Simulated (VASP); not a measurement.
# Cs2GaHgCl6 (Fm-3m) in VASP: single point with PBEsol

Aim: the single point of Cs2GaHgCl6 with PBEsol.

Program: VASP 6.6.1. These are calculated values, not measurements. Logs are shortened: lines on timing, memory, paths and dates and some standing lists are left out, and cuts for length are marked.

## Step 1: The cell of the first run

It takes space group Fm-3m (No. 225, cubic). The conventional cell has a = 10.664 Å, b = 10.664 Å, c = 10.664 Å, α = 90.00°, β = 90.00°, γ = 90.00°. Cs (site symmetry -43m) has 12 Cl at 3.78 Å and 4 Ga at 4.62 Å and 4 Hg at 4.62 Å within 5.0 Å. Ga (site symmetry m-3m) has 6 Cl at 2.44 Å within 3.2 Å. Within 3.8 Å of Hg (site symmetry m-3m) lie 6 Cl at 2.89 Å. Within 3.2 Å of Cl (site symmetry 4mm) lie 1 Ga at 2.44 Å and 1 Hg at 2.89 Å.

## Step 2: Single point, PBEsol

Input file INCAR:

```
  ALGO = Normal
  EDIFF = 1E-6
  ENCUT = 500
  GGA = PS
  GGA_COMPAT = False
  ISIF = 2
  ISMEAR = 0
  LASPH = True
  LCHARG = False
  LREAL = False
  LWAVE = False
  NBANDS = 54
  NELM = 120
  PREC = Accurate
  SIGMA = 0.05
```

Input file KPOINTS:

```
k-points
0
Gamma
  4 4 4
```

Input file POSCAR:

```
Cs2GaHgCl6
1.0
    0.0000000000      5.3320960000      5.3320960000
    5.3320960000      0.0000000000      5.3320960000
    5.3320960000      5.3320960000      0.0000000000
Cs Ga Hg Cl
2 1 1 6
Direct
    0.7500000000      0.7500000000      0.7500000000
    0.2500000000      0.2500000000      0.2500000000
    0.0000000000      0.0000000000      0.0000000000
    0.5000000000      0.5000000000      0.5000000000
    0.7709510000      0.2290490000      0.2290490000
    0.2290490000      0.2290490000      0.7709510000
    0.2290490000      0.7709510000      0.7709510000
    0.2290490000      0.7709510000      0.2290490000
    0.7709510000      0.2290490000      0.7709510000
    0.7709510000      0.7709510000      0.2290490000
```

Potentials or basis: VASP PAW PBE potentials, release 64 (Cs_sv, Ga_d, Hg, Cl).

Launch:

```bash
cat potpaw_PBE.64/Cs_sv/POTCAR potpaw_PBE.64/Ga_d/POTCAR potpaw_PBE.64/Hg/POTCAR potpaw_PBE.64/Cl/POTCAR > POTCAR
mpirun -np 1 vasp_std > vasp.out
```

OUTCAR:

```text
EDIFF = 1E-6
   ENCUT = 500
   GGA = PS
   ISIF = 2
   ISMEAR = 0
   LASPH = True
   LREAL = False
   NELM = 120
   PREC = Accurate

 ion  position               nearest neighbor table
   1  0.750  0.750  0.750-
   2  0.250  0.250  0.250-
   3  0.000  0.000  0.000-   5 2.44   6 2.44   7 2.44   8 2.44   9 2.44  10 2.44
   4  0.500  0.500  0.500-   5 2.89   6 2.89   7 2.89   8 2.89   9 2.89  10 2.89
   5  0.771  0.229  0.229-   3 2.44   4 2.89
   6  0.229  0.229  0.771-   3 2.44   4 2.89
   7  0.229  0.771  0.771-   3 2.44   4 2.89
   8  0.229  0.771  0.229-   3 2.44   4 2.89
   9  0.771  0.229  0.771-   3 2.44   4 2.89
  10  0.771  0.771  0.229-   3 2.44   4 2.89

  LATTYP: Found a face centered cubic cell.
 ALAT       =    10.6641920000

  Lattice vectors:

 A1 = (   0.0000000000,   5.3320960000,   5.3320960000)
 A2 = (   5.3320960000,   0.0000000000,   5.3320960000)
 A3 = (   5.3320960000,   5.3320960000,   0.0000000000)

Analysis of symmetry for initial positions (statically):
=====================================================================
 Subroutine PRICEL returns:
 Original cell was already a primitive cell.

 Routine SETGRP: Setting up the symmetry group for a
 face centered cubic supercell.

 Subroutine GETGRP returns: Found 48 space group operations
 (whereof 48 operations were pure point group operations)
 out of a pool of 48 trial point group operations.

The static configuration has the point symmetry O_h .

Analysis of symmetry for dynamics (positions and initial velocities):
=====================================================================
 Subroutine PRICEL returns:
 Original cell was already a primitive cell.

 Routine SETGRP: Setting up the symmetry group for a
 face centered cubic supercell.

 Subroutine GETGRP returns: Found 48 space group operations
 (whereof 48 operations were pure point group operations)
 out of a pool of 48 trial point group operations.

The dynamic configuration has the point symmetry O_h .

 Subroutine INISYM returns: Found 48 space group operations
 (whereof 48 operations are pure point group operations),
 and found     1 'primitive' translations

----------------------------------------------------------------------------------------

                                     Primitive cell

  volume of cell :     303.1963

  direct lattice vectors                    reciprocal lattice vectors
     0.000000000  5.332096000  5.332096000    -0.093771755  0.093771755  0.093771755
     5.332096000  0.000000000  5.332096000     0.093771755 -0.093771755  0.093771755
     5.332096000  5.332096000  0.000000000     0.093771755  0.093771755 -0.093771755

  length of vectors
     7.540722479  7.540722479  7.540722479     0.162417444  0.162417444  0.162417444

  position of ions in fractional coordinates (direct lattice)
     0.750000000  0.750000000  0.750000000
     0.250000000  0.250000000  0.250000000
     0.000000000  0.000000000  0.000000000
     0.500000000  0.500000000  0.500000000
     0.770951000  0.229049000  0.229049000
     0.229049000  0.229049000  0.770951000
     0.229049000  0.770951000  0.770951000
     0.229049000  0.770951000  0.229049000
     0.770951000  0.229049000  0.770951000
     0.770951000  0.770951000  0.229049000

  ion indices of the primitive-cell ions
   primitive index   ion index
                 1           1
                 2           2
                 3           3
                 4           4
                 5           5
                 6           6
                 7           7
                 8           8
                 9           9
                10          10

----------------------------------------------------------------------------------------

 KPOINTS: k-points

Automatic generation of k-mesh.
 Grid dimensions read from file:
 generate k-points for:    4    4    4

 Generating k-lattice:

  Cartesian coordinates                     Fractional coordinates (reciprocal lattice)
    -0.023442939  0.023442939  0.023442939     0.250000000  0.000000000  0.000000000
     0.023442939 -0.023442939  0.023442939     0.000000000  0.250000000  0.000000000
     0.023442939  0.023442939 -0.023442939     0.000000000  0.000000000  0.250000000

  Length of vectors
     0.040604361  0.040604361  0.040604361

  Shift w.r.t. Gamma in fractional coordinates (k-lattice)
     0.000000000  0.000000000  0.000000000

 Subroutine IBZKPT returns following result:
 ===========================================

 Found      8 irreducible k-points:

 Following reciprocal coordinates:
            Coordinates               Weight
  0.000000  0.000000  0.000000      1.000000
  0.250000  0.000000  0.000000      8.000000
  0.500000  0.000000  0.000000      4.000000
  0.250000  0.250000  0.000000      6.000000
  0.500000  0.250000  0.000000     24.000000
 -0.250000  0.250000  0.000000     12.000000
  0.500000  0.500000  0.000000      3.000000
 -0.250000  0.500000  0.250000      6.000000
   k-points           NKPTS =      8   k-points in BZ     NKDIM =      8   number of bands    NBANDS=     54
   number of dos      NEDOS =    301   number of ions     NIONS =     10
   total plane-waves  NPLWV = 175616
   dimension x,y,z NGX =    56 NGY =   56 NGZ =   56
   dimension x,y,z NGXF=   112 NGYF=  112 NGZF=  112
   ions per type =               2   1   1   6
   NGX,Y,Z   is equivalent  to a cutoff of  12.35, 12.35, 12.35 a.u.
   NGXF,Y,Z  is equivalent  to a cutoff of  24.69, 24.69, 24.69 a.u.
 SYSTEM =  unknown system
   PREC   = accura    normal or accurate (medium, high low for compatibility)
   ISTART =      0    job   : 0-new  1-cont  2-samecut
   ICHARG =      2    charge: 1-file 2-atom 10-const
   ISPIN  =      1    spin polarized calculation?
   LNONCOLLINEAR =      F non collinear calculations
   LSORBIT =      F    spin-orbit coupling
   LASPH  =      T    aspherical Exc in radial PAW
   ENCUT  =  500.0 eV  36.75 Ry    6.06 a.u.  13.75 13.75 13.75*2*pi/ulx,y,z
   NELM   =    120;   NELMIN=  2; NELMDL= -5     # of ELM steps
   EDIFF  = 0.1E-05   stopping-criterion for ELM
   LREAL  =      F    real-space projection
   EDIFFG = 0.1E-04   stopping-criterion for IOM
   NSW    =      0    number of steps for IOM
   IBRION =     -1    ionic relax: 0-MD 1-quasi-New 2-CG
   NFREE  =      0    steps in history (QN), initial steepest desc. (CG)
   ISIF   =      2    stress and relaxation
   ISYM   =      2    0-nonsym 1-usesym 2-fastsym
   POTIM  = 0.5000    time-step for ionic-motion
   TEBEG  =    0.0;   TEEND  =   0.0 temperature during run
   PSTRESS=    0.0 pullay stress
   NELECT =      85.0000    total number of electrons
   NUPDOWN=      -1.0000    fix difference up-down
   EMIN   =  10.00;   EMAX   =-10.00  energy-range for DOS
   EFERMI =   0.00;   METHOD = LEGACY
   ISMEAR =     0;   SIGMA  =   0.05  broadening in eV -4-tet -1-fermi 0-gaus
   EFERMI_NEDOS =   21; number of points for ismear=-14 and -15
   IALGO  =     38    algorithm
   IMIX   =      4    mixing-type and parameters
     AMIX     =   0.40;   BMIX     =  1.00
     AMIX_MAG =   1.60;   BMIX_MAG =  1.00
  volume/ion in A,a.u.               =      30.32       204.61
  Fermi-wavevector in a.u.,A,eV,Ry     =   1.071453  2.024753 15.619649  1.148012
  Thomas-Fermi vector in A             =   2.207194
   LORBIT       =      0    0 simple, 1 ext, 2 COOP (PROOUT), +10 PAW based schemes
   GGA     = PS    functional components
   LHFCALC =     F    Hartree Fock is set to
   AEXX    =    0.0000 exact exchange contribution
   IVDW    =     0    specifies the selected vdW correction
   LEPSILON=     F    determine dielectric tensor
   LRPA    =     F    only Hartree local field effects (RPA)
 non-spin polarized calculation
 Gauss-broadening in eV      SIGMA  =   0.05
  energy-cutoff  :      500.00
  volume of cell :      303.20
 maximum number of plane-waves:      7768
 NGX is ok and might be reduce to    56
   NGX = 27   NGY = 27   NGZ = 27

 number of electron      84.9999997 magnetization

 Free energy of the ion-electron system (eV)
  ---------------------------------------------------
  ext. energy  EPLUGINS =         0.00000000
  ---------------------------------------------------
  free energy    TOTEN  =       -30.98703405 eV

  energy without entropy =      -30.98467207  energy(sigma->0) =      -30.98585306

 E-fermi :   1.3508     XC(G=0):  -8.5213

 val. band max:        1.1177269480   @ k =   0.5000   0.0000   0.0000
 cond. band min:       1.4120345473   @ k =   0.5000   0.2500   0.0000
 fundamental gap:      0.2943075992
 Fermi energy:         1.3508109654

 k-point     1 :       0.0000    0.0000    0.0000
  band No.  band energies     occupation
      1     -19.4323      2.00000
      2     -19.4183      2.00000
      3     -14.1023      2.00000
      4     -14.1023      2.00000
      5     -14.0214      2.00000
      6     -13.6544      2.00000
[... 46 lines left out ...]
     53       6.9832      0.00000
     54       7.0373      0.00000

 k-point     2 :       0.2500    0.0000    0.0000
  band No.  band energies     occupation
      1     -19.4298      2.00000
      2     -19.4199      2.00000
      3     -14.1044      2.00000
      4     -14.1044      2.00000
      5     -13.9919      2.00000
      6     -13.6544      2.00000
[... 46 lines left out ...]
     53       7.2817      0.00000
     54       7.4233      0.00000
[... 283 lines left out ...]
     53       7.7253      0.00000
     54       8.2482      0.00000

 k-point     8 :      -0.2500    0.5000    0.2500
  band No.  band energies     occupation
      1     -19.4242      2.00000
      2     -19.4242      2.00000
      3     -14.1223      2.00000
      4     -14.1048      2.00000
      5     -13.9496      2.00000
      6     -13.6543      2.00000
[... 46 lines left out ...]
     53       7.6795      0.00000
     54       7.6830      0.00000

------------------------ aborting loop because EDIFF is reached ----------------------------------------

  FORCE on cell =-STRESS in cart. coord.  units (eV):
  Direction    XX          YY          ZZ          XY          YZ          ZX
  --------------------------------------------------------------------------------------
  -------------------------------------------------------------------------------------
  Total       -3.8665554     -3.8665554     -3.8665554     -0.0000000      0.0000000     -0.0000000
  in kB      -20.4320029    -20.4320029    -20.4320029     -0.0000000      0.0000000     -0.0000000
  external PRESSURE =     -20.4320029 kB  Pullay stress =       0.0000000 kB

 VOLUME and BASIS-vectors are now :
 -----------------------------------------------------------------------------
  energy-cutoff  :      500.00
  volume of cell :      303.20
      direct lattice vectors                 reciprocal lattice vectors
     0.000000000  5.332096000  5.332096000    -0.093771755  0.093771755  0.093771755
     5.332096000  0.000000000  5.332096000     0.093771755 -0.093771755  0.093771755
     5.332096000  5.332096000  0.000000000     0.093771755  0.093771755 -0.093771755

 POSITION                                       TOTAL-FORCE (eV/Angst)
 -----------------------------------------------------------------------------------
      7.99814      7.99814      7.99814        -0.000000     -0.000000      0.000000
      2.66605      2.66605      2.66605         0.000000      0.000000      0.000000
      0.00000      0.00000      0.00000        -0.000000     -0.000000      0.000000
      5.33210      5.33210      5.33210        -0.000000      0.000000      0.000000
      2.44262      5.33210      5.33210        -0.092535      0.000000      0.000000
      5.33210      5.33210      2.44262        -0.000000      0.000000     -0.092535
      8.22157      5.33210      5.33210         0.092535      0.000000      0.000000
      5.33210      2.44262      5.33210        -0.000000     -0.092535      0.000000
      5.33210      8.22157      5.33210        -0.000000      0.092535      0.000000
      5.33210      5.33210      8.22157        -0.000000      0.000000      0.092535
 -----------------------------------------------------------------------------------
    total drift:                               -0.000000      0.000000      0.000000

  FREE ENERGIE OF THE ION-ELECTRON SYSTEM (eV)
  ---------------------------------------------------
  free  energy   TOTEN  =       -30.9870340485 eV

  energy  without entropy=      -30.9846720738  energy(sigma->0) =      -30.98585306
```

Run time: 3 min. Hardware: 1 thread of Intel Xeon (Emerald Rapids), shared host; peak memory 0.51 GiB.

What came out:

```
Free energy            : -30.9870 eV
Pressure               : -2.0 GPa
Largest force          : 0.093 eV/Å
Band gap on the k mesh : zero (an odd number of electrons rules out a gap without spin polarisation)
```

Forces in eV/Å, atoms in the order of the input:
```
Cs   0.000  0.000  0.000
Cs   0.000  0.000  0.000
Ga   0.000  0.000  0.000
Hg   0.000  0.000  0.000
Cl  -0.093  0.000  0.000
Cl   0.000  0.000 -0.093
Cl   0.093  0.000  0.000
Cl   0.000 -0.093  0.000
Cl   0.000  0.093  0.000
Cl   0.000  0.000  0.093
```

Caveat: the PAW data sets were made with another functional, which shifts forces and pressure a little; spin-orbit coupling is left out, which moves the levels of the heavy elements; an odd number of electrons without spin polarisation forces a metal; a magnetic or distorted state may lie lower.

The gap in the log of VASP goes by the Fermi energy; the results here count the filled bands.